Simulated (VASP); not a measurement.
# KRb3 (Pm-3m) in VASP: single point with PBEsol

Aim: the single point of KRb3 with PBEsol.

Program: VASP 6.6.1. These are calculated values, not measurements. Logs are shortened: lines on timing, memory, paths and dates and some standing lists are left out, and cuts for length are marked.

### 1 The cell of the first run

The structure is cubic, space group Pm-3m (No. 221). Conventional cell: a = 7.188 Å, b = 7.188 Å, c = 7.188 Å, α = 90.00°, β = 90.00°, γ = 90.00°.

### 2 Single point, PBEsol (Na replaced by K, lengths x 1.027, strained)

Contents of INCAR:

```
SYSTEM = KRb3
PREC = Accurate
ENCUT = 520
EDIFF = 1E-6
ISMEAR = 0
SIGMA = 0.1
LREAL = .False.
LASPH = .True.
NELM = 100
ALGO = Normal
ISIF = 2
LWAVE = .False.
LCHARG = .True.
GGA = PS
LELF = .True.
LVHAR = .True.
NBANDS = 26
```

Contents of KPOINTS:

```
regular mesh
0
Gamma
  4 4 4
  0 0 0
```

Contents of POSCAR:

```
KRb3
1.0
    7.1880565380      0.0000000000      0.0000000000
    0.0000000000      7.1880565380      0.0000000000
    0.0000000000      0.0000000000      7.1880565380
Rb K
3 1
Direct
    0.0000000000      0.5000000000      0.5000000000
    0.5000000000      0.0000000000      0.5000000000
    0.5000000000      0.5000000000      0.0000000000
    0.0000000000      0.0000000000      0.0000000000
```

Potentials or basis: VASP PAW PBE potentials, release 64 (Rb_sv, K_sv).

Started as:

```
$ cat potpaw_PBE.64/Rb_sv/POTCAR potpaw_PBE.64/K_sv/POTCAR > POTCAR
$ mpirun -np 1 vasp_std > vasp.out
```

OUTCAR:

```text
SYSTEM = KRb3
   PREC = Accurate
   ENCUT = 520
   EDIFF = 1E-6
   ISMEAR = 0
   LREAL = .False.
   LASPH = .True.
   NELM = 100
   ISIF = 2
   GGA = PS

 ion  position               nearest neighbor table
   1  0.000  0.500  0.500-   2 5.08   3 5.08   3 5.08   2 5.08   2 5.08   3 5.08   3 5.08   2 5.08

   2  0.500  0.000  0.500-   1 5.08   3 5.08   3 5.08   1 5.08   3 5.08   3 5.08   1 5.08   1 5.08

   3  0.500  0.500  0.000-   1 5.08   2 5.08   1 5.08   2 5.08   2 5.08   2 5.08   1 5.08   1 5.08

   4  0.000  0.000  0.000-

  LATTYP: Found a simple cubic cell.
 ALAT       =     7.1880565380

  Lattice vectors:

 A1 = (   7.1880565380,   0.0000000000,   0.0000000000)
 A2 = (   0.0000000000,   7.1880565380,   0.0000000000)
 A3 = (   0.0000000000,   0.0000000000,   7.1880565380)

Analysis of symmetry for initial positions (statically):
=====================================================================
 Subroutine PRICEL returns:
 Original cell was already a primitive cell.

 Routine SETGRP: Setting up the symmetry group for a
 simple cubic supercell.

 Subroutine GETGRP returns: Found 48 space group operations
 (whereof 48 operations were pure point group operations)
 out of a pool of 48 trial point group operations.

The static configuration has the point symmetry O_h .

Analysis of symmetry for dynamics (positions and initial velocities):
=====================================================================
 Subroutine PRICEL returns:
 Original cell was already a primitive cell.

 Routine SETGRP: Setting up the symmetry group for a
 simple cubic supercell.

 Subroutine GETGRP returns: Found 48 space group operations
 (whereof 48 operations were pure point group operations)
 out of a pool of 48 trial point group operations.

The dynamic configuration has the point symmetry O_h .

 Subroutine INISYM returns: Found 48 space group operations
 (whereof 48 operations are pure point group operations),
 and found     1 'primitive' translations

----------------------------------------------------------------------------------------

                                     Primitive cell

  volume of cell :     371.3936

  direct lattice vectors                    reciprocal lattice vectors
     7.188056538  0.000000000  0.000000000     0.139119663  0.000000000  0.000000000
     0.000000000  7.188056538  0.000000000     0.000000000  0.139119663  0.000000000
     0.000000000  0.000000000  7.188056538     0.000000000  0.000000000  0.139119663

  length of vectors
     7.188056538  7.188056538  7.188056538     0.139119663  0.139119663  0.139119663

  position of ions in fractional coordinates (direct lattice)
     0.000000000  0.500000000  0.500000000
     0.500000000  0.000000000  0.500000000
     0.500000000  0.500000000  0.000000000
     0.000000000  0.000000000  0.000000000

  ion indices of the primitive-cell ions
   primitive index   ion index
                 1           1
                 2           2
                 3           3
                 4           4

----------------------------------------------------------------------------------------

 KPOINTS: regular mesh

Automatic generation of k-mesh.
 Grid dimensions read from file:
 generate k-points for:    4    4    4

 Generating k-lattice:

  Cartesian coordinates                     Fractional coordinates (reciprocal lattice)
     0.034779916  0.000000000  0.000000000     0.250000000  0.000000000  0.000000000
     0.000000000  0.034779916  0.000000000     0.000000000  0.250000000  0.000000000
     0.000000000  0.000000000  0.034779916     0.000000000  0.000000000  0.250000000

  Length of vectors
     0.034779916  0.034779916  0.034779916

  Shift w.r.t. Gamma in fractional coordinates (k-lattice)
     0.000000000  0.000000000  0.000000000

 Subroutine IBZKPT returns following result:
 ===========================================

 Found     10 irreducible k-points:

 Following reciprocal coordinates:
            Coordinates               Weight
  0.000000  0.000000  0.000000      1.000000
  0.250000  0.000000  0.000000      6.000000
  0.500000  0.000000  0.000000      3.000000
  0.250000  0.250000  0.000000     12.000000
  0.500000  0.250000  0.000000     12.000000
  0.500000  0.500000  0.000000      3.000000
  0.250000  0.250000  0.250000      8.000000
  0.500000  0.250000  0.250000     12.000000
  0.500000  0.500000  0.250000      6.000000
  0.500000  0.500000  0.500000      1.000000
   k-points           NKPTS =     10   k-points in BZ     NKDIM =     10   number of bands    NBANDS=     26
   number of dos      NEDOS =    301   number of ions     NIONS =      4
   total plane-waves  NPLWV = 157464
   dimension x,y,z NGX =    54 NGY =   54 NGZ =   54
   dimension x,y,z NGXF=   108 NGYF=  108 NGZF=  108
   ions per type =               3   1
   NGX,Y,Z   is equivalent  to a cutoff of  12.49, 12.49, 12.49 a.u.
   NGXF,Y,Z  is equivalent  to a cutoff of  24.98, 24.98, 24.98 a.u.
 SYSTEM =  KRb3
   PREC   = accura    normal or accurate (medium, high low for compatibility)
   ISTART =      0    job   : 0-new  1-cont  2-samecut
   ICHARG =      2    charge: 1-file 2-atom 10-const
   ISPIN  =      1    spin polarized calculation?
   LNONCOLLINEAR =      F non collinear calculations
   LSORBIT =      F    spin-orbit coupling
   LASPH  =      T    aspherical Exc in radial PAW
   ENCUT  =  520.0 eV  38.22 Ry    6.18 a.u.  13.37 13.37 13.37*2*pi/ulx,y,z
   NELM   =    100;   NELMIN=  2; NELMDL= -5     # of ELM steps
   EDIFF  = 0.1E-05   stopping-criterion for ELM
   LREAL  =      F    real-space projection
   EDIFFG = 0.1E-04   stopping-criterion for IOM
   NSW    =      0    number of steps for IOM
   IBRION =     -1    ionic relax: 0-MD 1-quasi-New 2-CG
   NFREE  =      0    steps in history (QN), initial steepest desc. (CG)
   ISIF   =      2    stress and relaxation
   ISYM   =      2    0-nonsym 1-usesym 2-fastsym
   POTIM  = 0.5000    time-step for ionic-motion
   TEBEG  =    0.0;   TEEND  =   0.0 temperature during run
   PSTRESS=    0.0 pullay stress
   NELECT =      36.0000    total number of electrons
   NUPDOWN=      -1.0000    fix difference up-down
   EMIN   =  10.00;   EMAX   =-10.00  energy-range for DOS
   EFERMI =   0.00;   METHOD = LEGACY
   ISMEAR =     0;   SIGMA  =   0.10  broadening in eV -4-tet -1-fermi 0-gaus
   EFERMI_NEDOS =   21; number of points for ismear=-14 and -15
   IALGO  =     38    algorithm
   IMIX   =      4    mixing-type and parameters
     AMIX     =   0.40;   BMIX     =  1.00
     AMIX_MAG =   1.60;   BMIX_MAG =  1.00
  volume/ion in A,a.u.               =      92.85       626.57
  Fermi-wavevector in a.u.,A,eV,Ry     =   0.752023  1.421117  7.694610  0.565538
  Thomas-Fermi vector in A             =   1.849138
   LORBIT       =      0    0 simple, 1 ext, 2 COOP (PROOUT), +10 PAW based schemes
   GGA     = PS    functional components
   LHFCALC =     F    Hartree Fock is set to
   AEXX    =    0.0000 exact exchange contribution
   IVDW    =     0    specifies the selected vdW correction
   LEPSILON=     F    determine dielectric tensor
   LRPA    =     F    only Hartree local field effects (RPA)
 non-spin polarized calculation
 Gauss-broadening in eV      SIGMA  =   0.10
  energy-cutoff  :      520.00
  volume of cell :      371.39
 maximum number of plane-waves:     10068
 NGX is ok and might be reduce to    54
   NGX = 27   NGY = 27   NGZ = 27

 number of electron      36.0000000 magnetization

 Free energy of the ion-electron system (eV)
  ---------------------------------------------------
  ext. energy  EPLUGINS =         0.00000000
  ---------------------------------------------------
  free energy    TOTEN  =        -4.13864505 eV

  energy without entropy =       -4.11653340  energy(sigma->0) =       -4.12758922

 E-fermi :  -0.2198     XC(G=0):  -5.3904

 val. band max:       -0.3099782456   @ k =   0.5000   0.5000   0.2500
 cond. band min:      -0.1730423461   @ k =   0.2500   0.2500   0.0000
 fundamental gap:      0.1369358995
 Fermi energy:        -0.2198369096

 k-point     1 :       0.0000    0.0000    0.0000
  band No.  band energies     occupation
      1     -32.3808      2.00000
      2     -29.0817      2.00000
      3     -29.0783      2.00000
      4     -29.0783      2.00000
      5     -15.9167      2.00000
      6     -15.9167      2.00000
[... 18 lines left out ...]
     25       1.7259      0.00000
     26       1.7259      0.00000

 k-point     2 :       0.2500    0.0000    0.0000
  band No.  band energies     occupation
      1     -32.3808      2.00000
      2     -29.0812      2.00000
      3     -29.0787      2.00000
      4     -29.0783      2.00000
      5     -15.9168      2.00000
      6     -15.9167      2.00000
[... 18 lines left out ...]
     25       1.8814      0.00000
     26       1.8941      0.00000

 k-point     3 :       0.5000    0.0000    0.0000
  band No.  band energies     occupation
      1     -32.3808      2.00000
      2     -29.0805      2.00000
      3     -29.0794      2.00000
      4     -29.0782      2.00000
      5     -15.9168      2.00000
      6     -15.9167      2.00000
[... 18 lines left out ...]
     25       2.1466      0.00000
     26       2.2652      0.00000

 k-point     4 :       0.2500    0.2500    0.0000
  band No.  band energies     occupation
      1     -32.3808      2.00000
      2     -29.0808      2.00000
      3     -29.0788      2.00000
      4     -29.0785      2.00000
      5     -15.9168      2.00000
      6     -15.9168      2.00000
[... 18 lines left out ...]
     25       1.8377      0.00000
     26       1.8934      0.00000
[... 90 lines left out ...]
      1     -32.3808      2.00000
      2     -29.0800      2.00000
      3     -29.0794      2.00000
      4     -29.0788      2.00000
      5     -15.9169      2.00000
      6     -15.9168      2.00000
[... 18 lines left out ...]
     25       2.2661      0.00000
     26       2.2679      0.00000

 k-point     9 :       0.5000    0.5000    0.2500
  band No.  band energies     occupation
      1     -32.3808      2.00000
      2     -29.0794      2.00000
      3     -29.0794      2.00000
      4     -29.0794      2.00000
      5     -15.9169      2.00000
      6     -15.9169      2.00000
[... 18 lines left out ...]
     25       2.7696      0.00000
     26       2.8026      0.00000

 k-point    10 :       0.5000    0.5000    0.5000
  band No.  band energies     occupation
      1     -32.3808      2.00000
      2     -29.0794      2.00000
      3     -29.0794      2.00000
      4     -29.0794      2.00000
      5     -15.9169      2.00000
      6     -15.9169      2.00000
[... 18 lines left out ...]
     25       3.1971      0.00000
     26       3.2006      0.00000

------------------------ aborting loop because EDIFF is reached ----------------------------------------

  FORCE on cell =-STRESS in cart. coord.  units (eV):
  Direction    XX          YY          ZZ          XY          YZ          ZX
  --------------------------------------------------------------------------------------
  -------------------------------------------------------------------------------------
  Total       -0.6688174     -0.6688174     -0.6688174     -0.0000000     -0.0000000      0.0000000
  in kB       -2.8852514     -2.8852514     -2.8852514     -0.0000000     -0.0000000      0.0000000
  external PRESSURE =      -2.8852514 kB  Pullay stress =       0.0000000 kB

 VOLUME and BASIS-vectors are now :
 -----------------------------------------------------------------------------
  energy-cutoff  :      520.00
  volume of cell :      371.39
      direct lattice vectors                 reciprocal lattice vectors
     7.188056538  0.000000000  0.000000000     0.139119663  0.000000000  0.000000000
     0.000000000  7.188056538  0.000000000     0.000000000  0.139119663  0.000000000
     0.000000000  0.000000000  7.188056538     0.000000000  0.000000000  0.139119663

 POSITION                                       TOTAL-FORCE (eV/Angst)
 -----------------------------------------------------------------------------------
      0.00000      3.59403      3.59403         0.000000      0.000000      0.000000
      3.59403      0.00000      3.59403         0.000000      0.000000      0.000000
      3.59403      3.59403      0.00000         0.000000      0.000000      0.000000
      0.00000      0.00000      0.00000         0.000000      0.000000      0.000000
 -----------------------------------------------------------------------------------
    total drift:                                0.000000      0.000000      0.000000

  FREE ENERGIE OF THE ION-ELECTRON SYSTEM (eV)
  ---------------------------------------------------
  free  energy   TOTEN  =        -4.1386450469 eV

  energy  without entropy=       -4.1165333961  energy(sigma->0) =       -4.12758922
```

Wall time 33 s (1 thread of Intel Xeon 6975P-C (Granite Rapids), shared host); peak memory 0.39 GiB.

Results:

```
Free energy            : -4.1386 eV
Pressure               : -0.3 GPa
Band gap on the k mesh : zero (bands 18 and 19 overlap by 0.92 eV)
```

Caveat: the cell differs from its parent crystal (Na replaced by K, lengths x 1.027, strained); the PAW data sets were made with another functional, which shifts forces and pressure a little.
